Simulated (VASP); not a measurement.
# VASP on Cd2Ni: levels and jobs varied, part 3 of 5

Aim: see what Cd2Ni gives as the level of theory, the job and the settings change. The cell is invented: other elements were put on sites of a known structure type. It may not be a known or stable phase. Left out of this account: 1 further run (relaxation: it ended without a result to show).

VASP 6.6.1, plane waves and PAW; the level of theory is named at each step.

Still holding for the runs below: The k-mesh is coarse for a metal.

So far, pressure (GPa): step 2 (rough relaxation of the start cell) 0.148; step 3 (second relaxation) -0.149; step 4 (reference run) -0.387.

### 5. Total energy, forces and stress (LDA + U + SOC, through ASE)

This step: LDA, DFT+U (Ni d 4 eV), spin-orbit coupling, spin-polarised from a ferromagnetic start; plane waves and PAW (Cd, Ni); invented cell (VASP 6.6.1).

A single point gives energy, forces and stress at these settings. LDA, the lowest rung, knows the local density alone. Spin-orbit coupling needs spinors and the noncollinear program, where each band holds one electron. A Hubbard U penalises fractional filling of the localised shell, which semilocal functionals favour.

Input file run.py:

```python
import numpy as np
from ase.calculators.vasp import Vasp
from ase import Atoms
from ase.dft.bandgap import bandgap

atoms = Atoms(['Cd', 'Cd', 'Ni'],
              cell=[[4.64801226, -0.0, 0.0], [-2.32400614, 4.0252967, -0.0], [-0.0, 0.0, 2.84694301]],
              scaled_positions=[[0.33333333, 0.66666667, 0.5], [0.66666667, 0.33333333, 0.5], [0.0, 0.0, 0.0]],
              pbc=True)

calc = Vasp(
    xc='lda',
    pp='LDA',
    prec='Accurate',
    encut=400,
    ediff=1e-06,
    nelm=100,
    ismear=1,
    sigma=0.2,
    lreal=False,
    algo='Normal',
    lnoncollinear=True,
    nbands=46,
    gga_compat=False,
    lasph=True,
    lsorbit=True,
    lorbmom=True,
    isym=-1,
    ldau=True,
    ldautype=2,
    ldaul=[-1, 2],
    ldauu=[0.0, 4.0],
    ldauj=[0.0, 0.0],
    ldauprint=1,
    lmaxmix=4,
    lorbit=11,
    lwave=False,
    lcharg=False,
    isif=2,
    pp_version='64',
    setups={'Cd': '', 'Ni': ''},
    kpts=(5, 5, 6),
    gamma=True,
    txt='vasp.out',
    custom={'MAGMOM': '0 0 0 0 0 0 0.707 0.707 0'},
)
atoms.calc = calc

print("energy (eV):", round(atoms.get_potential_energy(), 6))
print("Fermi level (eV):", round(calc.get_fermi_level(), 4))
print("forces (eV/A):")
print(np.round(atoms.get_forces(), 4))
print("stress (GPa, Voigt, tension positive):", np.round(atoms.get_stress() * 160.21766, 3))
gap, p1, p2 = bandgap(calc, direct=False)
print("gap on the mesh (eV):", round(gap, 4))
```

Potentials, in the order of the species: Cd and Ni (LDA family, release 64).

Launch:

```
> export ASE_VASP_COMMAND="mpirun -np 1 vasp_ncl"
> python run.py
```

Output:

```text
energy (eV): -6.422157
Fermi level (eV): 3.6639
forces (eV/A):
[[ 0. -0.  0.]
 [-0.  0.  0.]
 [-0.  0. -0.]]
stress (GPa, Voigt, tension positive): [11.474 11.474  8.563 -0.    -0.     0.   ]
gap on the mesh (eV): 0.0
```

The job ended after 15 min (1 MPI rank of AMD EPYC 7R43, shared host; peak memory 0.4 GiB).

The INCAR that ASE wrote:

```
ENCUT = 400.000000
SIGMA = 0.200000
EDIFF = 1.00e-06
ALGO = Normal
PREC = Accurate
ISIF = 2
ISMEAR = 1
ISYM = -1
LDAUPRINT = 1
LDAUTYPE = 2
LMAXMIX = 4
LORBIT = 11
NBANDS = 46
NELM = 100
LDAUL = -1 2
LDAUU = 0.0 4.0
LDAUJ = 0.0 0.0
LASPH = .TRUE.
LCHARG = .FALSE.
LDAU = .TRUE.
LWAVE = .FALSE.
LSORBIT = .TRUE.
LNONCOLLINEAR = .TRUE.
GGA_COMPAT = .FALSE.
LORBMOM = .TRUE.
LREAL = .FALSE.
MAGMOM = 0 0 0 0 0 0 0.707 0.707 0  # <Custom ASE key>
```

ASE turned this into the KPOINTS:

```
KPOINTS created by Atomic Simulation Environment
0
Gamma
5 5 6
0 0 0
```

VASP's own log, vasp.out:

```text
[banner, memory and clock lines left out]
running    1 mpi-ranks, on    1 nodes
 distrk:  each k-point on    1 cores,    1 groups
 distr:  one band on    1 cores,    1 groups

 POSCAR found type information on POSCAR CdNi
 POSCAR found :  2 types and       3 ions
 LDA part: xc-table for (Slater(with rela. corr.)+CA(PZ))
 , standard interpolation
 POSCAR, INCAR and KPOINTS ok, starting setup
 FFT: planning ... GRIDC
 FFT: planning ... GRID_SOFT
 FFT: planning ... GRID
 WAVECAR not read
 entering main loop
       N       E                     dE             d eps       ncg     rms          rms(c)
DAV:   1     0.283530224856E+03    0.28353E+03   -0.14013E+04 13800   0.140E+03
DAV:   2     0.116907350818E+02   -0.27184E+03   -0.25654E+03 13914   0.386E+02
DAV:   3    -0.664941434320E+01   -0.18340E+02   -0.17775E+02 15206   0.122E+02
DAV:   4    -0.691256771789E+01   -0.26315E+00   -0.26287E+00 14806   0.142E+01
DAV:   5    -0.691799365417E+01   -0.54259E-02   -0.54255E-02 17778   0.194E+00    0.751E+00
DAV:   6    -0.652170836225E+01    0.39629E+00   -0.10515E+00 18176   0.169E+01    0.664E+00
DAV:   7    -0.658499031473E+01   -0.63282E-01   -0.91396E-01 15252   0.138E+01    0.446E+00
DAV:   8    -0.643194721166E+01    0.15304E+00   -0.41525E-01 18750   0.108E+01    0.262E+00
DAV:   9    -0.641853415160E+01    0.13413E-01   -0.55030E-02 15326   0.334E+00    0.580E-01
DAV:  10    -0.642036244375E+01   -0.18283E-02   -0.23055E-03 14956   0.463E-01    0.127E-01
DAV:  11    -0.642042611612E+01   -0.63672E-04   -0.32624E-04 16604   0.190E-01    0.592E-02
DAV:  12    -0.642048216021E+01   -0.56044E-04   -0.70166E-05 16536   0.830E-02    0.235E-02
DAV:  13    -0.642049824764E+01   -0.16087E-04   -0.11468E-05 15524   0.351E-02    0.196E-02
DAV:  14    -0.642051175164E+01   -0.13504E-04   -0.41992E-06 13800   0.373E-02    0.175E-02
DAV:  15    -0.642052323328E+01   -0.11482E-04   -0.76337E-06 14824   0.463E-02    0.124E-02
DAV:  16    -0.642053615792E+01   -0.12925E-04   -0.18431E-05 15796   0.838E-02    0.603E-03
DAV:  17    -0.642054058216E+01   -0.44242E-05   -0.11766E-05 15366   0.426E-02    0.317E-03
DAV:  18    -0.642054194867E+01   -0.13665E-05   -0.19049E-06 11786   0.187E-02    0.159E-03
DAV:  19    -0.642054228666E+01   -0.33799E-06   -0.64447E-07  9484   0.102E-02
   1 F= -.64205423E+01 E0= -.64221566E+01  d E =0.484298E-02  mag=     0.0292     0.0294     0.0000
```

From OUTCAR (step 5):

```text
   k-points           NKPTS =    150   k-points in BZ     NKDIM =    150   number of bands    NBANDS=     46

   NELECT =      34.0000    total number of electrons

atom =   3  type =  2  l = 2

 onsite density matrix

spin component  1

  0.8678  0.0000 -0.0000  0.0000  0.0000      0.0000 -0.0002  0.0000  0.0002  0.0096
  0.0000  0.8522  0.0012  0.0000 -0.0000      0.0002 -0.0000  0.0014  0.0071  0.0002
 -0.0000  0.0012  0.8820  0.0012  0.0000     -0.0000 -0.0014  0.0000  0.0014 -0.0000
  0.0000  0.0000  0.0012  0.8522  0.0000     -0.0002 -0.0071 -0.0014 -0.0000  0.0002
  0.0000 -0.0000  0.0000  0.0000  0.8678     -0.0096 -0.0002  0.0000 -0.0002 -0.0000

spin component  2

  0.0012  0.0070  0.0000 -0.0000 -0.0000     -0.0012  0.0000 -0.0000 -0.0070  0.0000
 -0.0070  0.0015 -0.0000 -0.0002 -0.0000     -0.0000 -0.0012 -0.0088  0.0002 -0.0070
  0.0000  0.0000  0.0126 -0.0088  0.0000     -0.0000  0.0088 -0.0126 -0.0000  0.0000
  0.0000 -0.0002  0.0088  0.0012 -0.0070      0.0070  0.0002  0.0000 -0.0015 -0.0000
 -0.0000  0.0000  0.0000  0.0070  0.0012      0.0000  0.0070  0.0000  0.0000 -0.0012

spin component  3

  0.0012 -0.0070  0.0000  0.0000 -0.0000      0.0012  0.0000  0.0000 -0.0070 -0.0000
  0.0070  0.0015  0.0000 -0.0002  0.0000     -0.0000  0.0012 -0.0088 -0.0002 -0.0070
  0.0000 -0.0000  0.0126  0.0088  0.0000      0.0000  0.0088  0.0126 -0.0000 -0.0000
 -0.0000 -0.0002 -0.0088  0.0012  0.0070      0.0070 -0.0002  0.0000  0.0015 -0.0000
 -0.0000 -0.0000  0.0000 -0.0070  0.0012     -0.0000  0.0070 -0.0000  0.0000  0.0012

spin component  4

  0.8678 -0.0000 -0.0000 -0.0000  0.0000      0.0000 -0.0002 -0.0000  0.0002 -0.0096
 -0.0000  0.8522 -0.0012  0.0000  0.0000      0.0002  0.0000  0.0014 -0.0071  0.0002
 -0.0000 -0.0012  0.8820 -0.0012  0.0000      0.0000 -0.0014 -0.0000  0.0014  0.0000
 -0.0000  0.0000 -0.0012  0.8522 -0.0000     -0.0002  0.0071 -0.0014  0.0000  0.0002
  0.0000  0.0000  0.0000 -0.0000  0.8678      0.0096 -0.0002 -0.0000 -0.0002  0.0000

 occupancies and eigenvectors

  o =  0.8395  v = -0.1894 -0.2539 -0.0899 -0.2496  0.0004  0.1340 -0.4563  0.0637  0.0982  0.1044      0.0000 -0.3884  0.0004  0.3924 -0.1499  0.1326  0.0972  0.0636 -0.4571 -0.1060
  o =  0.8397  v = -0.1524  0.3699  0.0142  0.3643 -0.0004 -0.1096 -0.4644  0.0097 -0.0537 -0.1365      0.0000  0.2897 -0.0001 -0.2959 -0.1938 -0.1075 -0.0525  0.0097 -0.4637  0.1387
  o =  0.8467  v = -0.0540 -0.3375  0.4454 -0.3371  0.0001  0.0384 -0.1077 -0.3154 -0.3703  0.0260      0.0000  0.1875 -0.0015 -0.1861 -0.0371  0.0380 -0.3707 -0.3148 -0.1051 -0.0264
  o =  0.8576  v =  0.0570 -0.3072 -0.1581 -0.3085  0.0000  0.0406 -0.0394 -0.1119  0.4768 -0.0830      0.0000  0.3664  0.0006 -0.3660 -0.1178  0.0402  0.4767 -0.1116 -0.0431  0.0839
  o =  0.8581  v = -0.4999  0.0380 -0.0056  0.0034  0.0178  0.1639  0.0486 -0.0030 -0.0126 -0.4776      0.0000  0.0349  0.0060 -0.0073  0.4616  0.5071  0.0208  0.0089  0.0065  0.1369
  o =  0.8582  v =  0.4955  0.0451  0.0265  0.0103  0.0179  0.1023  0.0528  0.0120 -0.0945 -0.4713      0.0000 -0.0678  0.0060  0.0953 -0.5211  0.4482 -0.0610  0.0239  0.0111  0.1274
  o =  0.8767  v = -0.0230 -0.2302 -0.5413 -0.2320 -0.0001  0.0164 -0.0083  0.3844 -0.3206  0.0192      0.0000  0.2234  0.0036 -0.2214 -0.0273  0.0161 -0.3205  0.3813 -0.0040 -0.0195
  o =  0.8827  v = -0.4699 -0.1419  0.0043 -0.1060  0.0092 -0.4159  0.1612  0.0058 -0.0110 -0.2768      0.0000 -0.1152  0.0010  0.1532 -0.4067 -0.3173 -0.0075  0.0033  0.1651  0.3765
  o =  0.8827  v = -0.4669  0.1449  0.0187  0.1089 -0.0093  0.3328  0.1865 -0.0140  0.0189  0.2780      0.0000  0.0818 -0.0012 -0.1203 -0.5226  0.2331  0.0154 -0.0115  0.1825 -0.3782
  o =  0.9021  v = -0.0009  0.0782 -0.6886  0.0788  0.0000 -0.0006  0.0022 -0.4886 -0.1140 -0.0006      0.0000 -0.0829  0.0044  0.0823 -0.0008 -0.0006 -0.1140 -0.4849  0.0036  0.0006

 E-fermi :   3.6639

 k-point     1 :       0.0000    0.0000    0.0000
  band No.  band energies     occupation
    ...
     28       1.7578      1.00000
     29       2.7857      1.00000
     30       2.7974      1.00000
     31       2.9403      1.00000
     32       2.9411      1.00000
     33       6.0141     -0.00000
     34       6.0146     -0.00000
     35       6.1225     -0.00000
     36       6.1226     -0.00000
     37       6.2930     -0.00000
    ...

 k-point     2 :       0.2000   -0.0000    0.0000
  band No.  band energies     occupation
    ...
     30       2.7830      1.00000
     31       2.9143      1.00000
     32       2.9274      1.00000
     33       3.3722      1.02947
     34       3.4042      1.03470
     35       4.2729     -0.00007
     36       4.2839     -0.00005
     37       5.6601     -0.00000
     38       5.6749     -0.00000
     39       8.5656      0.00000
    ...

  Total       -3.8145237     -3.8145220     -2.8468642     -0.0001607      0.0000015      0.0000016
  in kB     -114.7379186   -114.7378675    -85.6314699     -0.0048349      0.0000460      0.0000494
  external PRESSURE =    -105.0357520 kB  Pullay stress =       0.0000000 kB

 POSITION                                       TOTAL-FORCE (eV/Angst)
 -----------------------------------------------------------------------------------
     -0.00000      2.68353      1.42347         0.000002     -0.000001      0.000000
      2.32401      1.34177      1.42347        -0.000001      0.000000      0.000000
      0.00000      0.00000      0.00000        -0.000000      0.000000     -0.000001
 -----------------------------------------------------------------------------------
    total drift:                               -0.000001      0.000000     -0.000001

  FREE ENERGIE OF THE ION-ELECTRON SYSTEM (eV)
  ---------------------------------------------------
  free  energy   TOTEN  =        -6.4205422867 eV

  energy  without entropy=       -6.4253852617  energy(sigma->0) =       -6.42215661

 orbital moment (x)

 # of ion     p       d       tot
 ----------------------------------------
  1         0.000  -0.000   0.000
  2         0.000  -0.000   0.000
  3         0.000   0.010   0.010
 ----------------------------------------
            0.000   0.010   0.011

 orbital moment (y)

 # of ion     p       d       tot
 ----------------------------------------
  1         0.000  -0.000   0.000
  2         0.000  -0.000   0.000
  3         0.000   0.010   0.011
 ----------------------------------------
            0.000   0.010   0.011

 orbital moment (z)

 # of ion     p       d       tot
 ----------------------------------------
  1         0.000  -0.000   0.000
  2         0.000  -0.000   0.000
  3        -0.000   0.000   0.000
 ----------------------------------------
            0.000   0.000   0.000

 Spin-Orbit-Coupling matrix elements
 Ion:    1  E_soc:     -0.0660674
 Ion:    2  E_soc:     -0.0660674
 Ion:    3  E_soc:     -0.0217877

 magnetization (x)
# of ion       s       p       d       tot
------------------------------------------
    1       -0.000  -0.000  -0.000  -0.001
    2       -0.000  -0.000  -0.000  -0.001
    3       -0.000  -0.001   0.035   0.035
--------------------------------------------------
tot         -0.001  -0.001   0.035   0.033

 magnetization (y)
# of ion       s       p       d       tot
------------------------------------------
    1       -0.000  -0.000  -0.000  -0.001
    2       -0.000  -0.000  -0.000  -0.001
    3       -0.000  -0.001   0.036   0.035
--------------------------------------------------
tot         -0.001  -0.001   0.035   0.034

 magnetization (z)
# of ion       s       p       d       tot
------------------------------------------
    1       -0.000  -0.000  -0.000  -0.000
    2       -0.000  -0.000  -0.000  -0.000
    3       -0.000  -0.000   0.000   0.000
--------------------------------------------------
tot         -0.000  -0.000   0.000   0.000

[... 3 parts as in an earlier step ...]

[... 9 further parts left out ...]
```

The cell holds one magnetic atom, so no antiferromagnetic order fits into it. A U on the itinerant d states of such a compound is hard to justify; it moves the bands at the Fermi level. At this level the cell is under a tension of 10.5 GPa, so at these settings it is away from equilibrium.

This step gave:

| Property | Result |
| --- | --- |
| SCF cycles | 19 |
| bands | 46 |
| irreducible k-points | 150 |
| free energy (TOTEN) | -6.421 eV |
| energy at zero smearing | -6.422 eV |
| Fermi energy | 3.664 eV |
| pressure | -10.50 GPa |
| moment of the cell, from the last line of the log | 0.02950, 0.02965, 1.47e-5 μB |

Spin moment in the PAW sphere by atom:

| atom | x (μB) | y (μB) | z (μB) | size |
| --- | --- | --- | --- | --- |
| Cd1 | -0.0010 | -0.0010 | 0.0000 | 0.0014 |
| Cd2 | -0.0010 | -0.0010 | 0.0000 | 0.0014 |
| Ni3 | 0.0350 | 0.0350 | 0.0000 | 0.0495 |

Orbital moment by atom:

| atom | x (μB) | y (μB) | z (μB) | size |
| --- | --- | --- | --- | --- |
| Cd1 | 0.0000 | 0.0000 | 0.0000 | 0.0000 |
| Cd2 | 0.0000 | 0.0000 | 0.0000 | 0.0000 |
| Ni3 | 0.0100 | 0.0110 | 0.0000 | 0.0149 |

On-site spin-orbit energy by atom:

| atom | on-site spin-orbit energy (eV) |
| --- | --- |
| Cd1 | -0.0661 |
| Cd2 | -0.0661 |
| Ni3 | -0.0218 |

The pressure is -10.50 GPa and the largest force 0.000 eV/Å, so the cell is not at a minimum at these settings.

[end of part 3 of 5]

[Lines on the potential files, build, host, timing and source positions are cut from VASP's logs without a mark.]

[Logs are printed without paths, hosts, clocks, repeated set-up lines and the standing remarks that a program may print on its own settings, such as how far it seeks lower states.]

[Hosts, paths, dates, database ids (printed as entryN), source tags and the programs' standing remarks are cut or masked in the printed files.]

[A measured line is paired with the nearest computed mode of its activity, which favours agreement.]

[In band tables of VASP the shares of atoms and orbitals are scaled to a sum of 1 inside the atoms' spheres.]
